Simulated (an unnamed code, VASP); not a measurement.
# LiBH4: VASP beside the unnamed code, part 2 of 2

Aim: how closely do two programs agree when they are given the same cell, functional and k mesh? The cell is taken from a series of runs on this material, whose earlier steps may have relaxed, scaled, displaced or heated it; both programs get it as it stands.

VASP 6.6.1 and the unnamed code.

So far: The structure; the unnamed code: single point, HSE06.

## 3. VASP: single point, HSE06

Level of this step: HSE06; plane waves and PAW (Li_sv, B, H) (VASP).

The same cell, functional and mesh now go to VASP, with its own data sets.

Lines of VASP's logs that name or quote its potential files are left out.

The run reads the wave functions of an earlier VASP run, which isn't shown here.

The input, INCAR:

```
SYSTEM = LiBH4
PREC = Accurate
ENCUT = 650
EDIFF = 1E-06
NELM = 100
ISMEAR = 0
SIGMA = 0.01
LREAL = .FALSE.
ALGO = Normal
LHFCALC = .TRUE.
AEXX = 0.25
GGA = PE
HFSCREEN = 0.208
LASPH = .TRUE.
NBANDS = 22
PRECFOCK = Fast
LORBIT = 11
LWAVE = .FALSE.
LCHARG = .FALSE.
KPAR = 4
NCORE = 2
ISIF = 2
```

The input, POSCAR:

```
LiBH4
1.0
    6.2295151924      0.0000000000      0.0000000000
    0.0000000000      2.8154442762      2.7837634838
    0.0000000000     -2.8154442762      2.7837634838
Li B H
2 2 8
Direct
    0.5000000000      0.9955148312      0.9955148312
    0.0000000000      0.9955148312      0.9955148312
    0.7500000000      0.5153657836      0.9859214389
    0.2500000000      0.9859214389      0.5153657836
    0.5908240637      0.5319886237      0.1650200884
    0.4091759363      0.1650200884      0.5319886237
    0.9091759363      0.5319886237      0.1650200884
    0.0908240637      0.1650200884      0.5319886237
    0.7500000000      0.7332981986      0.7718240654
    0.2500000000      0.7718240654      0.7332981986
    0.7500000000      0.2550858694      0.8210585575
    0.2500000000      0.8210585575      0.2550858694
```

The input, KPOINTS:

```
Automatic mesh
0
Gamma
3 4 4
0 0 0
```

Potentials, in the order of the species: Li_sv, B and H (PBE family, release 64).

Command:

```
> mpirun -np 8 vasp_std
```

Numbers of over 12 decimals in the logs are rounded to 6 here.

Log:

```text
[banner, memory and clock lines left out]
running    8 mpi-ranks, on    1 nodes
 distrk:  each k-point on    2 cores,    4 groups
 distr:  one band on    2 cores,    1 groups

 POSCAR found type information on POSCAR LiB H
 POSCAR found :  3 types and      12 ions
 LDA part: xc-table for (Slater+PW92), standard interpolation
 found WAVECAR, reading the header
 POSCAR, INCAR and KPOINTS ok, starting setup
 FFT: planning ... GRIDC
 FFT: planning ... GRID_SOFT
 FFT: planning ... GRID
 reading WAVECAR
 the WAVECAR file was read successfully
 initial charge from wavefunction
 entering main loop
       N       E                     dE             d eps       ncg     rms          rms(c)
DAV:   1    -0.540967398929E+02   -0.54097E+02   -0.35234E-01   634   0.423E+00    0.383E-01
DAV:   2    -0.541003629908E+02   -0.36231E-02   -0.17849E-02   874   0.713E-01    0.250E-01
DAV:   3    -0.541000148341E+02    0.34816E-03   -0.14384E-03   964   0.230E-01    0.143E-01
DAV:   4    -0.540998786629E+02    0.13617E-03   -0.15551E-04   802   0.715E-02    0.819E-02
DAV:   5    -0.540998425907E+02    0.36072E-04   -0.52963E-05   928   0.364E-02    0.482E-02
DAV:   6    -0.540998344035E+02    0.81872E-05   -0.12317E-05  1066   0.196E-02    0.288E-02
DAV:   7    -0.540998334954E+02    0.90805E-06   -0.35546E-06   784   0.109E-02
   1 F= -.54099833E+02 E0= -.54099833E+02  d E =-.466949E-60
```

From OUTCAR (step 3):

```text
ion  position               nearest neighbor table
   1  0.500  0.996  0.996-
   2  0.000  0.996  0.996-
   3  0.750  0.515  0.986-  11 1.21   9 1.22   5 1.22   7 1.22
   4  0.250  0.986  0.515-  12 1.21  10 1.22   6 1.22   8 1.22
   5  0.591  0.532  0.165-   3 1.22
   6  0.409  0.165  0.532-   4 1.22
   7  0.909  0.532  0.165-   3 1.22
   8  0.091  0.165  0.532-   4 1.22
   9  0.750  0.733  0.772-   3 1.22
  10  0.250  0.772  0.733-   4 1.22
  11  0.750  0.255  0.821-   3 1.21
  12  0.250  0.821  0.255-   4 1.21

  LATTYP: Found a base centered orthorhombic cell.
 ALAT       =     5.5675269676
 B/A-ratio  =     1.0113805618
 C/A-ratio  =     1.1189016647

 Subroutine GETGRP returns: Found  4 space group operations
 (whereof  2 operations were pure point group operations)

The static configuration has the point symmetry C_2 .
 The point group associated with its full space group is C_2v.

 Found     14 irreducible k-points:

   k-points           NKPTS =     14   k-points in BZ     NKDIM =     48   number of bands    NBANDS=     22

   dimension x,y,z NGX =    54 NGY =   36 NGZ =   36
   dimension x,y,z NGXF=   108 NGYF=   72 NGZF=   72

   ENCUT  =  650.0 eV  47.77 Ry    6.91 a.u.  12.95  8.23  8.23*2*pi/ulx,y,z

   NELECT =      20.0000    total number of electrons

 k-points in reciprocal lattice and weights: Automatic mesh
   0.00000000  0.00000000  0.00000000       0.021
   0.33333333  0.00000000  0.00000000       0.042
   0.00000000  0.25000000  0.00000000       0.083
   0.33333333  0.25000000  0.00000000       0.167
   0.00000000  0.50000000  0.00000000       0.042
   0.33333333  0.50000000  0.00000000       0.083
   0.00000000  0.25000000  0.25000000       0.042
   0.33333333  0.25000000  0.25000000       0.083
   0.00000000  0.50000000  0.25000000       0.083
[...]
0.00000000  0.50000000  0.50000000       0.021
   0.33333333  0.50000000  0.50000000       0.042

  exchange ACFDT corr.  =         0.00000000  see jH, gK, PRB 81, 115126

 average (electrostatic) potential at core
       1 -59.7043       2 -59.7043       3 -27.8313       4 -27.8313       5 -32.1370
       6 -32.1370       7 -32.1370       8 -32.1370       9 -32.2450      10 -32.2450
      11 -32.4162      12 -32.4162

 E-fermi :  -3.6417

 k-point     1 :       0.0000    0.0000    0.0000
  band No.  band energies     occupation
    ...
      6      -5.1220      2.00000
      7      -4.6439      2.00000
      8      -3.9728      2.00000
      9      -3.9541      2.00000
     10      -3.8272      2.00000
     11       3.7677      0.00000
     12       5.0928      0.00000
     13       6.2026      0.00000
     14       6.4954      0.00000
     15       6.9699      0.00000
    ...

 k-point     2 :       0.3333    0.0000    0.0000
  band No.  band energies     occupation
    ...
      6      -4.9116      2.00000
      7      -4.6489      2.00000
      8      -4.4928      2.00000
      9      -4.0777      2.00000
     10      -3.9771      2.00000
     11       4.2105      0.00000
     12       5.2285      0.00000
     13       6.1699      0.00000
     14       7.1846      0.00000
     15       7.4056      0.00000
    ...

 k-point     3 :       0.0000    0.2500    0.0000
  band No.  band energies     occupation
    ...
      6      -5.8991      2.00000
      7      -4.9141      2.00000
      8      -4.3413      2.00000
      9      -4.2666      2.00000
     10      -3.7563      2.00000
     11       4.4384      0.00000
     12       5.8129      0.00000
     13       6.2846      0.00000
     14       6.8861      0.00000
     15       7.3032      0.00000
    ...

  Total        0.1708317      0.3359256      0.3763621      0.0000000      0.0000000      0.0000000
  in kB        2.8029503      5.5117578      6.1752273      0.0000000      0.0000000      0.0000000
  external PRESSURE =       4.8299785 kB  Pullay stress =       0.0000000 kB

  energy-cutoff  :      650.00
  volume of cell :       97.65
      direct lattice vectors                 reciprocal lattice vectors
     6.229515192  0.000000000  0.000000000     0.160526136  0.000000000  0.000000000
     0.000000000  2.815444276  2.783763484     0.000000000  0.177591865  0.179612960
     0.000000000 -2.815444276  2.783763484     0.000000000 -0.177591865  0.179612960

 POSITION                                       TOTAL-FORCE (eV/Angst)
 -----------------------------------------------------------------------------------
      3.11476      0.00000      5.54256         0.000000      0.000000     -0.024369
      0.00000      0.00000      5.54256         0.000000      0.000000     -0.024369
      4.67214     -1.32482      4.17923         0.000000     -0.002325      0.027605
      1.55738      1.32482      4.17923         0.000000      0.002325      0.027605
      3.68055      1.03318      1.94031         0.020702      0.005192     -0.006069
      2.54897     -1.03318      1.94031        -0.020702     -0.005192     -0.006069
      5.66373      1.03318      1.94031        -0.020702      0.005192     -0.006069
      0.56579     -1.03318      1.94031         0.020702     -0.005192     -0.006069
      4.67214     -0.10847      4.18990         0.000000     -0.001928      0.014546
      1.55738      0.10847      4.18990         0.000000      0.001928      0.014546
      4.67214     -1.59346      2.99573        -0.000000     -0.014485     -0.005644
      1.55738      1.59346      2.99573         0.000000      0.014485     -0.005644
 -----------------------------------------------------------------------------------
    total drift:                               -0.000000     -0.000004      0.003230

  FREE ENERGIE OF THE ION-ELECTRON SYSTEM (eV)
  ---------------------------------------------------
  free  energy   TOTEN  =       -54.0998334954 eV

  energy  without entropy=      -54.0998334954  energy(sigma->0) =      -54.09983350

 total charge
# of ion       s       p       d       tot
------------------------------------------
    1        2.008   0.041   0.000   2.049
    2        2.008   0.041   0.000   2.049
    3        0.698   1.436   0.000   2.134
    4        0.698   1.436   0.000   2.134
    5        0.614   0.020   0.000   0.633
    6        0.614   0.020   0.000   0.633
    7        0.614   0.020   0.000   0.633
    8        0.614   0.020   0.000   0.633
    9        0.618   0.020   0.000   0.638
   10        0.618   0.020   0.000   0.638
   11        0.624   0.020   0.000   0.645
   12        0.624   0.020   0.000   0.645
--------------------------------------------------
tot         10.350   3.113   0.000  13.464

[... 3 further parts left out ...]
```

The run ends at a pressure of 0.48 GPa, with forces up to 0.028 eV/Å.

## 4. Side by side

Known differences besides the potentials themselves: exact exchange at q = 0 is treated differently, which shows on coarse meshes; VASP keeps PBE cores, the unnamed code makes them for the functional; fixed occupations in the unnamed code, narrow Gaussian smearing in VASP; the cutoff is 800 eV in the unnamed code and 650 eV in VASP; VASP takes a coarser grid for exact exchange (PRECFOCK = Fast). Total energies have different zeros and are not compared.

Compared:

| quantity | unnamed code | VASP | difference |
| --- | --- | --- | --- |
| gap on the k mesh (eV) | 6.653 | 6.652 | +0.002 |

A gap on the mesh is an upper bound, since the band edges may lie between its points.

## 5. Results

| Property | Result |
| --- | --- |
| difference in gap on the k mesh (single point, HSE06) | 0.0020 eV |

In words: The difference in gap on the k mesh is 0.0020 eV (single point, HSE06), within the 0.08 eV picked in this series as the mark of a large difference. How closely two codes agree says nothing of how well the functional describes the real material.

[Lines on the potential files, build, host, timing and source positions are cut from VASP's logs without a mark.]

[Logs are printed without paths, hosts, clocks, repeated set-up lines and the standing remarks that a program may print on its own settings, such as how far it seeks lower states.]

[Hosts, paths, dates, database ids (printed as entryN), source tags and the programs' standing remarks are cut or masked in the printed files.]

[VASP runs that did not converge can be left out without a line of their own.]
